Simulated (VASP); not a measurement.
# Lattice vibrations of Bi2Se3 (Paraguanajuatite)

Aim: the phonon dispersion and thermal properties of Bi2Se3 (Paraguanajuatite). The start is a cell from a database of measured crystal structures.

Method: PBEsol; plane waves and PAW (Bi, Se), in VASP 6.6.1.

Report form: the programs' logs are mostly left out.

## 1. Starting point

It takes space group R-3m (No. 166, trigonal). The conventional cell has a = 4.143 Å, b = 4.143 Å, c = 28.636 Å, α = 90.00°, β = 90.00°, γ = 120.00°. Bi has 6 Se at 2.85 to 3.07 Å nearest. Se has 3 Bi at 2.85 Å nearest. Nearest to Se lie 6 Bi at 3.07 Å. Farther neighbours and most contacts between anions are not listed.

Structure file:

```xyz
5
Lattice="2.0715 1.1960 9.5453 -2.0715 1.1960 9.5453 0.0000 -2.3920 9.5453" Properties=species:S:1:pos:R:3 pbc="T T T"
Bi    0.0000    0.0000   17.1587
Bi    0.0000    0.0000   11.4773
Se    0.0000    0.0000   22.5738
Se    0.0000    0.0000    6.0622
Se    0.0000    0.0000    0.0000
```

## 2. Relax the host

Cell and atoms are relaxed first, so that later runs start from this functional's own cell.

INCAR

```
SYSTEM = Bi2Se3
PREC = Accurate
ENCUT = 350
EDIFF = 1E-06
NELM = 120
ISMEAR = 0
SIGMA = 0.05
LREAL = .FALSE.
ALGO = Normal
GGA = PS
NBANDS = 20
LORBIT = 11
LWAVE = .FALSE.
LCHARG = .FALSE.
KPAR = 4
IBRION = 2
NSW = 40
ISIF = 3
EDIFFG = -0.02
POTIM = 0.4
```

POSCAR

```
Bi2Se3
1.0
    2.0715000000      1.1959810826      9.5453333333
   -2.0715000000      1.1959810826      9.5453333333
    0.0000000000     -2.3919621653      9.5453333333
Bi Se
2 3
Direct
    0.5992000000      0.5992000000      0.5992000000
    0.4008000000      0.4008000000      0.4008000000
    0.7883000000      0.7883000000      0.7883000000
    0.2117000000      0.2117000000      0.2117000000
    0.0000000000      0.0000000000      0.0000000000
```

KPOINTS

```
Automatic mesh
0
Gamma
5 5 5
0 0 0
```

The projector-augmented-wave data sets are Bi and Se (PBE family, release 64).

The run is started by

```console
$ mpirun -np 4 vasp_std
```

Wall time 66 s (4 MPI ranks of Intel Xeon 6975P-C (Granite Rapids), shared host); peak memory 2.2 GiB.

The gap is read on the k-mesh alone, so it is an upper bound where the band edges lie off the mesh. The PAW data sets were made with PBE, which is usual practice but a small mismatch for other functionals. The data set Bi keeps the semicore shell frozen, which is cheaper and a little less accurate. The run keeps the 12 symmetry operations of its start, so it cannot find a distortion of lower symmetry.

Relaxation path:

```
step  energy less that of the first step (eV)  largest force (eV/Å)  pressure (GPa)  volume (Å³)
   1                                   0.0000                0.2427           -0.32       141.89
   2                                  -0.0055                0.1348           -0.04       140.95
   3                                  -0.0069                0.0487            0.20       140.18
   4                                  -0.0072                0.0232           -0.12       140.71
   5                                  -0.0073                0.0043           -0.01       140.52
```

| conventional cell, symmetrised | before | after | change |
| --- | --- | --- | --- |
| a (Å) | 4.143 | 4.129 | -0.3 % |
| b (Å) | 4.143 | 4.129 | -0.3 % |
| c (Å) | 28.636 | 28.548 | -0.3 % |
| volume (Å³/atom) | 28.38 | 28.10 | -1.0 % |

The atoms that moved most (Å, as changes of fractional coordinates times the final cell):

```csv
atom,dx,dy,dz,length
Bi1,0.000,0.000,0.019,0.019
Bi2,0.000,0.000,-0.019,0.019
Se4,0.000,0.000,-0.010,0.010
Se3,0.000,0.000,0.010,0.010
```

Final coordinates:

```
Bi Se
1.0
     2.06461    1.19201    9.51609
    -2.06461    1.19201    9.51609
     0.00000   -2.38401    9.51609
Bi Se
2 3
Direct
  0.59987 0.59987 0.59987
  0.40013 0.40013 0.40013
  0.78865 0.78865 0.78865
  0.21135 0.21135 0.21135
  0.00000 0.00000 0.00000
```

Numbers from this step:

```
electronic cycles                               : 36
electrons                                       : 28
free energy (TOTEN)                             : -22.05 eV
energy at zero smearing                         : -22.05 eV
Fermi energy                                    : 4.468 eV
pressure                                        : -0.009847 GPa
labelled metallic, from the levels on this mesh : no
gap on the k-mesh                               : 0.1103 eV
least direct gap on the k-mesh                  : 0.1103 eV
```

The run ended after 5 ionic steps, 0.007 eV below its first step, once forces and stress met EDIFFG = -0.02.

## 3. Tight relaxation

Force constants are second derivatives, so residual forces and stress must first be far smaller than in an ordinary relaxation. Smearing and mesh differ from the relaxation before, which can move the cell too.

INCAR

```
SYSTEM = Bi2Se3
PREC = Accurate
ENCUT = 350
EDIFF = 1E-08
NELM = 120
ISMEAR = 1
SIGMA = 0.2
LREAL = .FALSE.
ALGO = Fast
GGA = PS
NBANDS = 20
LORBIT = 11
LWAVE = .FALSE.
LCHARG = .FALSE.
KPAR = 4
IBRION = 1
NSW = 30
ISIF = 3
EDIFFG = -0.002
POTIM = 0.4
```

POSCAR

```
Bi2Se3
1.0
    2.0646137793      1.1920053212      9.5160915469
   -2.0646137793      1.1920053212      9.5160915469
    0.0000000000     -2.3840106425      9.5160915469
Bi Se
2 3
Direct
    0.5998736899      0.5998736899      0.5998736899
    0.4001263101      0.4001263101      0.4001263101
    0.7886480961      0.7886480961      0.7886480961
    0.2113519039      0.2113519039      0.2113519039
    0.0000000000      0.0000000000      0.0000000000
```

KPOINTS

```
Automatic mesh
0
Gamma
9 9 9
0 0 0
```

The run is started by

```console
$ mpirun -np 4 vasp_std
```

Run time: 4.3 min. Hardware: 4 MPI ranks; peak memory 2.4 GiB; 17 min of CPU time.

Little changed from the start: no atom moved by 0.005 Å and no cell edge by 0.1 %.

Numbers from this step:

```yaml
electronic_cycles: 51
free_energy_toten: -22.04 eV
energy_at_zero_smearing: -22.04 eV
fermi_energy: 4.316 eV
pressure: -3.76e-4 GPa
```

The run ended after 6 ionic steps, 0.000 eV below its first step, once forces and stress met EDIFFG = -0.002.

A spacing of under 0.3 eV between levels on this mesh is not given as a gap, since the run was smeared as a metal.

## 4. Force constants in the supercell

System of this step: Bi2Se3 (Paraguanajuatite). It takes space group R-3m (No. 166, trigonal). Conventional cell: a = 4.132 Å, b = 4.132 Å, c = 28.562 Å, α = 90.00°, β = 90.00°, γ = 120.00°. Nearest to Bi lie 6 Se at 2.86 to 3.06 Å. Nearest to Se lie 3 Bi at 2.86 Å. Nearest to Se lie 6 Bi at 3.06 Å. Farther neighbours and most contacts between anions are not listed.

Each independent atom is moved by 0.015 Å both ways; the forces give the force constants out to half the supercell.

INCAR

```
SYSTEM = Bi2Se3
PREC = Accurate
ENCUT = 350
EDIFF = 1E-07
NELM = 120
ISMEAR = 1
SIGMA = 0.2
LREAL = .FALSE.
ALGO = Fast
GGA = PS
NBANDS = 108
LWAVE = .FALSE.
LCHARG = .FALSE.
KPAR = 4
IBRION = 6
NSW = 1
NFREE = 2
POTIM = 0.015
ISIF = 0
ADDGRID = .TRUE.
```

POSCAR

```
Bi2Se3
1.0
    2.0659177624      3.5782745286     28.5619393152
   -2.0659177624      1.1927581762      9.5206464384
    0.0000000000     -7.1565490575     28.5619393152
Bi Se
12 18
Direct
    0.2998789354      0.2998789354      0.1999192903
    0.2998789354      0.2998789354      0.5332526236
    0.2998789354      0.2998789354      0.8665859569
    0.7998789354      0.7998789354      0.1999192903
    0.7998789354      0.7998789354      0.5332526236
    0.7998789354      0.7998789354      0.8665859569
    0.2001210646      0.2001210646      0.1334140431
    0.2001210646      0.2001210646      0.4667473764
    0.2001210646      0.2001210646      0.8000807097
    0.7001210646      0.7001210646      0.1334140431
    0.7001210646      0.7001210646      0.4667473764
    0.7001210646      0.7001210646      0.8000807097
    0.3943066956      0.3943066955      0.2628711304
    0.3943066955      0.3943066955      0.5962044637
    0.3943066955      0.3943066956      0.9295377970
    0.8943066956      0.8943066956      0.2628711304
    0.8943066955      0.8943066956      0.5962044637
    0.8943066956      0.8943066956      0.9295377970
    0.1056933045      0.1056933044      0.0704622030
    0.1056933045      0.1056933044      0.4037955363
    0.1056933044      0.1056933044      0.7371288696
    0.6056933044      0.6056933044      0.0704622030
    0.6056933044      0.6056933044      0.4037955363
    0.6056933044      0.6056933044      0.7371288696
    0.0000000000      0.0000000000      0.0000000000
    0.0000000000      0.0000000000      0.3333333333
    0.0000000000      0.0000000000      0.6666666667
    0.5000000000      0.5000000000      0.0000000000
    0.5000000000      0.5000000000      0.3333333333
    0.5000000000      0.5000000000      0.6666666667
```

KPOINTS

```
Automatic mesh
0
Gamma
5 11 3
0 0 0
```

The run is started by

```console
$ mpirun -np 4 vasp_std
```

Run time: 3.1 h. Hardware: 4 MPI ranks.

The run was stopped at its time limit, so it gives no result of its own.

## 5. Summary of results

```
result : none
```

What this shows: The session ends without its result: «force constants in the supercell» met its time limit.

[Lines on the potential files, build, host, timing and source positions are cut from VASP's logs without a mark.]

[Logs are printed without paths, hosts, clocks, repeated set-up lines and the standing remarks that a program may print on its own settings, such as how far it seeks lower states.]

[Hosts, paths, dates, database ids (printed as entryN), source tags and the programs' standing remarks are cut or masked in the printed files.]

[Runs that stopped without an error message from VASP are left out.]
